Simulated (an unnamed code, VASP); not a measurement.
# Cross-check of SrNbO3 between VASP and the unnamed code, part 2 of 2

Aim: how closely do two programs agree when they are given the same cell, functional and k mesh?  The cell comes out of the VASP series on this material, whose earlier steps may have relaxed, scaled or displaced it; both programs get it as it stands.

VASP 6.6.1 and the unnamed code.

So far: Starting point; VASP: relaxation of cell and atoms, r2SCAN with rVV10.

**3. The unnamed code: relaxation of cell and atoms, r2SCAN with rVV10**

Level of this step: the unnamed code beside VASP: Kohn-Sham DFT, plane waves, r2SCAN with rVV10 (unnamed code).

The unnamed code runs on its default PAW (the set named soft_2) files.

The same cell, functional, mesh and smearing now go to the unnamed code, which takes its cutoff from its data sets.

Contents of input.yaml:

```yaml
crystal:
  lattice:
    - [4.0287358964, 0.0, 0.0]
    - [0.0, 4.0287358964, 0.0]
    - [0.0, 0.0, 4.0287358964]
  atoms:
    - { symbol: Nb, position: [0.0, 0.0, 0.0] }
    - { symbol: Sr, position: [0.5, 0.5, 0.5] }
    - { symbol: O, position: [0.5, 0.0, 0.0] }
    - { symbol: O, position: [0.0, 0.0, 0.5] }
    - { symbol: O, position: [0.0, 0.5, 0.0] }
hamiltonian:
  xc: r2scan
  pseudopotentials: { kind: paw }
  dispersion: rvv10
kpoints:
  mp_grid: { grid: [8, 8, 8] }
scf:
  occupations: { method: methfessel_paxton, width: 0.15 }
relax:
  f_tol: 0.01
  max_steps: 60
  cell: { stress_tol: 0.05 }
output:
  forces: true
  stress: true
  write_density: true
  write_potential: true
  elf: true
  volumetric_format: npy
```

Started as:

```bash
$ dft run input.yaml --threads 4 --pin off --max-ram 9216MiB --backend cpu --events-out ev --progress --plain --runs-dir out
```

Numbers of over 12 decimals in the logs are rounded to 6 here.

The program printed:

```text
Engine: dft, aarch64-unknown-linux-gnu
Pseudopotentials: kind: paw
Pseudopotential: Nb, paw, valence charge 13, recommended cutoff 500 eV (meta_gga), Nb.paw
Pseudopotential: Sr, paw, valence charge 10, recommended cutoff 500 eV (meta_gga), Sr.paw
Pseudopotential: O, paw, valence charge 6, recommended cutoff 500 eV (meta_gga), O.paw
Functional definition: r2SCAN+rVV10
  parameter k0 = 0.174
  parameter k1 = 0.065
  parameter a1 = 4.9479
  exchange = r2scan_x(k0 = k0, k1 = k1, a1 = a1)
  correlation = r2scan_c + rvv10(11.95, 0.0093)
Crystal: 5 atoms, lattice volume = 65.389 Å³
Basis set: ecut = 500 eV, 1647 PW (Γ), exchange–correlation on 144×144×144 points (64 copies of the dense FFT grid, shifted against one another)
Bands: 26, of which v1, the nominal top of the filled ones, is band 21 counted from 1 (20 counted from 0)
Symmetry: 48 space group operations
Space group: Pm-3m (ITA 221), of the structure as read, at distance tolerance 4.0e-5 Å
k-points: 35 of 512
Non-local potential: Nb, projectors of the file, l = 0: 3, l = 1: 2, l = 2: 2, l = 3: 1
Non-local potential: Sr, projectors of the file, l = 0: 3, l = 1: 2, l = 2: 2
Non-local potential: O, projectors of the file, l = 0: 2, l = 1: 2, l = 2: 1
PAW form: soft (Blöchl's): semilocal exchange-correlation on the pseudo side does not see the compensation charge
rVV10 density: all electrons in the spheres
PAW frozen core: Nb, regenerated for the run's functional (the file was generated under x = pbe(κ = 0.804, μ = 0.219515), c = pbe(β = 0.066725))
PAW frozen core: Sr, regenerated for the run's functional (the file was generated under x = pbe(κ = 0.804, μ = 0.219515), c = pbe(β = 0.066725))
PAW frozen core: O, regenerated for the run's functional (the file was generated under x = pbe(κ = 0.804, μ = 0.219515), c = pbe(β = 0.066725))
PAW one-centre angular grid: Nb, 590 points (default); XC on 160 Gauss nodes
PAW one-centre angular grid: Sr, 302 points (default); XC on 160 Gauss nodes
PAW one-centre angular grid: O, 302 points (default); XC on 160 Gauss nodes
Initial density: superposition of atomic densities (neutral atoms: chi_scale 0, normalization atom), corrected by the library's trained network
Initial wavefunctions: pseudopotential atomic-orbital guess
Functional: x = r2scan, c = r2scan + rvv10(b = 11.95, C = 0.0093); τ floored in thin density (d = 2e-4 eV/Å³)
SCF iter   1: F=—  HF=-9828.392198 eV  |F-HF|=—  |Δ(HF+E_count)|=         —  Δρ=1.06e-2  dr2=8.98e-2  dr2_τ=2.30e-1  ethr=1.77e-3  ⟨swp⟩=7.4  Hψ=4661  notcnv=0
preconditioner: auto → Resta (q_TF=auto, 2.524 Å⁻¹)  ε∞=4.2  [insulator: Δε(μ)=0.113 eV  Ē_g=14.391 eV  σ=0.150 eV  W_gap=0.57  n_scr=18 (ndim 8)  ℏωp=25.6 eV  f_vac=0.001  D(μ)=2.03/eV (n_scr^D=18)  ε∞_Penn≈4.2]
SCF iter   2: F=—  HF=-9828.483235 eV  |F-HF|=—  |Δ(HF+E_count)|=   9.10e-2  S|Δr|=    0.00e0  Δρ=5.43e-3  dr2=7.34e-3  dr2_τ=3.91e-3  ethr=2.19e-4  ⟨swp⟩=2.0  Hψ=1881  notcnv=0  defer=36
SCF iter   3: F=—  HF=-9828.482592 eV  |F-HF|=—  |Δ(HF+E_count)|=   6.42e-4  S|Δr|=    0.00e0  Δρ=2.09e-3  dr2=1.59e-3  dr2_τ=2.03e-4  ethr=1.79e-5  ⟨swp⟩=2.4  Hψ=1593  notcnv=0  defer=36
SCF iter   4: F=—  HF=-9828.482496 eV  |F-HF|=—  |Δ(HF+E_count)|=   9.65e-5  S|Δr|=    0.00e0  Δρ=4.41e-4  dr2=7.39e-5  dr2_τ=1.34e-5  ethr=3.87e-6  ⟨swp⟩=2.8  Hψ=1597  notcnv=0  defer=36
SCF iter   5: F=—  HF=-9828.482516 eV  |F-HF|=—  |Δ(HF+E_count)|=   1.99e-5  S|Δr|=    0.00e0  Δρ=8.81e-5  dr2=4.78e-6  dr2_τ=5.43e-7  ethr=1.80e-7  ⟨swp⟩=2.7  Hψ=1666  notcnv=0  defer=36
SCF iter   6: F=—  HF=-9828.482517 eV  |F-HF|=—  |Δ(HF+E_count)|=   7.91e-7  S|Δr|=    0.00e0  Δρ=2.57e-5  dr2=4.22e-7  dr2_τ=5.30e-8  ethr=1.17e-8  ⟨swp⟩=2.0  Hψ=1438  notcnv=0  defer=36
SCF iter   7: F=-9828.482517 eV  HF=-9828.482517 eV  |F-HF|=7.36e-9  |Δ(HF+E_count)|=   1.24e-8  S|Δr|=    0.00e0  Δρ=5.84e-6  dr2=2.09e-8  dr2_τ=6.78e-10  ethr=2.44e-10  ⟨swp⟩=9.6  Hψ=6176  notcnv=0
SCF 1 converged in 7 iterations: F = -9828.482517 eV  dr2 = 2.09e-8
  greatest PAW one-centre occupation: 1.001 electrons in one spin orbital (limit 2), on the Nb atom at site 0 (counted from 0), in its partial waves of l = 0
relax step   1: F+E_penalty+E_count = -9828.48251670 eV  Δ(F+E_penalty+E_count) = +0.000e0 eV  max|allowed force component| = 8.480e-30 eV/Å  Δτ_max = 0.0000 Å  P = -0.191 GPa  Ω = 65.389 Å³  (7 SCF iters, dr2 threshold 1.00e-7 eV, accepted)
[...]
relax step   2: F+E_penalty+E_count = -9828.48259045 eV  Δ(F+E_penalty+E_count) = -7.376e-5 eV  max|allowed force component| = 1.036e-29 eV/Å  Δτ_max = 0.0000 Å  P = +0.051 GPa  Ω = 65.308 Å³  energy of the carried Pulay correction = +3.806e-5 eV  (5 SCF iters, dr2 threshold 9.09e-8 eV, accepted)
[...]
relax step   3: F+E_penalty+E_count = -9828.48258518 eV  Δ(F+E_penalty+E_count) = +5.276e-6 eV  max|allowed force component| = 1.504e-29 eV/Å  Δτ_max = 0.0000 Å  P = -0.000 GPa  Ω = 65.325 Å³  energy of the carried Pulay correction = +3.006e-5 eV  (4 SCF iters, dr2 threshold 6.45e-9 eV, accepted)
[...]
relax step   4: F+E_penalty+E_count = -9828.48256148 eV  Δ(F+E_penalty+E_count) = +2.370e-5 eV  max|allowed force component| = 1.241e-29 eV/Å  Δτ_max = 0.0000 Å  P = -0.000 GPa  Ω = 65.325 Å³  stress off target by 2.19e-5 GPa  SCF on the basis re-selected at this cell (its energy is not comparable with the rows above)  (4 SCF iters)
basis re-selected at this cell: Δ(F+E_penalty+E_count) = +2.370e-5 eV, ΔP = +0.000 GPa vs the last step (what re-selecting the basis moved, of the pressure what is left beyond the Pulay correction that the steps carried, after the strain that the cell walked since its last selection, with what the two solves' SCF thresholds leave and, on support functions, any second-order correction that the steps lacked; it is no m [...]
SCF converged after 4 iterations
Stability not checked: this state was not tested for a lower state beside it, because cold or Methfessel-Paxton smearing, or corrected tetrahedra, fill the levels in a way that the test cannot read (fill_not_monotonic; see scf.lower_state_search)
Free energy (F): -9828.482561 eV
Harris-Foulkes:  -9828.482561 eV  (|F-HF|=3.46e-11)
Internal energy: -9828.481090 eV  (E = F + TS)
E sigma→0 (E₀):  -9828.482194 eV
Entropy (-TS):   -0.001471 eV (-0.294 meV/atom)
Fermi energy:    13.942831 eV
--- Per-component energies (eV) ---
  E_band       = -193.294744
  E_kinetic    = 1172.078370
  E_local      = -2437.677737  (includes V_loc(G=0)·N_el)
  E_nonlocal   = 458.947824
  E_hartree    = 781.147967
  E_xc         = -552.886086
  E_vxc        = -734.568537  (∫ρ·V_xc dr)
  E_paw        = -6284.584082  (= ΣΔE_a)
  E_vpaw       = -258.876114  (= ΣTr[D̂ρ^β])
  E_aug_tail   = 0.002272  (compensation charges beyond the density's cutoff)
  E_vtau       = 44.503184  (kinetic-family band-sum trace: ∫τ·v_τ [+ j·A + Jᵃ·Aᵃ] dr)
  E_ewald      = -2965.075329
  E_core_change = -0.434290  (= ΣΔE_core)
  E_smearing   = -0.001471  (= −TS)
  E_closure    = -0.000000  (closes the sum)
  Σ components = -9828.482561   (vs F -9828.482561, Δ=0.00e0)
--- Forces (eV/Å), atoms counted from 1 ---
  atom   1  Nb     0.00000000     0.00000000    -0.00000000
  atom   2  Sr     0.00000000     0.00000000     0.00000000
  atom   3  O      0.00000000     0.00000000     0.00000000
  atom   4  O      0.00000000    -0.00000000     0.00000000
  atom   5  O      0.00000000     0.00000000     0.00000000
  max |Σ_I F_I| component: 4.31e-29 eV/Å
--- Stress (GPa, compression-positive) ---
       -0.000022      -0.000000       0.000000
        0.000000      -0.000022       0.000000
        0.000000       0.000000      -0.000022
  P = ⅓ Tr σ = -0.0000 GPa (-0.000 kbar)
--- Band table (eV; the first three rows and the last of 35) ---
  k-point 0: bands = [... 17 lower, 9.2508, 9.2508, 9.2508, 12.5578, 12.5578, 12.5578, 15.5510, 15.5510, ... 1 higher]
  k-point 1: bands = [... 17 lower, 8.7391, 9.1877, 9.1877, 12.5957, 12.9676, 12.9676, 15.7802, 15.7991, ... 1 higher]
  k-point 2: bands = [... 17 lower, 8.1691, 9.1031, 9.1031, 12.6913, 13.8840, 13.8840, 16.3640, 16.3994, ... 1 higher]
  k-point 34: bands = [... 17 lower, 9.6686, 9.6686, 9.6686, 16.4841, 16.4841, 16.4841, 16.9681, 16.9681, ... 1 higher]
--- Relaxed structure (3 steps of the walk, 3 accepted, 1 SCFs on fresh bases) ---
  F+E_penalty+E_count = -9828.48256148 eV   max|allowed force component| = 1.241e-29 eV/Å   (the final SCF, on the basis selected at the relaxed cell)
  cell:  # Å, volume = 65.3248 Å³
    - [4.027411, 0, 0.0]
    - [0, 4.027411, 0.0]
    - [0.0, 0.0, 4.027411]
  atoms:
    - { symbol: Nb, position: [0, 0, 0] }
    - { symbol: Sr, position: [0.500000, 0.500000, 0.500000] }
    - { symbol: O, position: [0.500000, 0, 0] }
    - { symbol: O, position: [0, 0, 0.500000] }
    - { symbol: O, position: [0, 0.500000, 0] }
```

Wall time 12 s (4 threads of Arm Neoverse V1, shared host); peak memory 0.65 GiB.

**4. Differences**

Known differences besides the PAW data sets themselves: VASP keeps PBE cores, the unnamed code makes them for the functional; both relaxations stop at a tolerance, which leaves soft axes loose, and VASP keeps its plane-wave basis; the cutoff is 500 eV in the unnamed code and 520 eV in VASP; the unnamed code adds a Pulay correction to the stress that steers its cell, VASP none. Total energies have different zeros and are not compared.

Compared:

```
                                         quantity  unnamed  VASP  difference
                                      volume (Å³)   65.32  65.41     -0.13 %
edge a after relaxation, in the typed setting (Å)   4.027  4.029     -0.04 %
```

The walks stopped with 0.00 GPa left in the unnamed code and 0.01 GPa in VASP; each walk ends within a tolerance, so the volume difference is uncertain by about these residues over the bulk modulus, most in soft cells.

**5. What came out**

| Quantity | Value |
| --- | --- |
| difference in volume (relaxation of cell and atoms, r2SCAN with rVV10) | -0.13 % |

What this shows: The difference in volume is -0.13 % (relaxation of cell and atoms, r2SCAN with rVV10), within the 1.2 % picked in this series as the mark of a large difference, as far as the stopping tolerances let one tell. How closely two codes agree says nothing of how well the functional describes the real material.

[Lines on the potential files, build, host, timing and source positions are cut from VASP's logs without a mark.]

[Logs are printed without paths, hosts, clocks, repeated set-up lines and the standing remarks that a program may print on its own settings, such as how far it seeks lower states.]

[Hosts, paths, dates, database ids (printed as entryN), source tags and the programs' standing remarks are cut or masked in the printed files.]
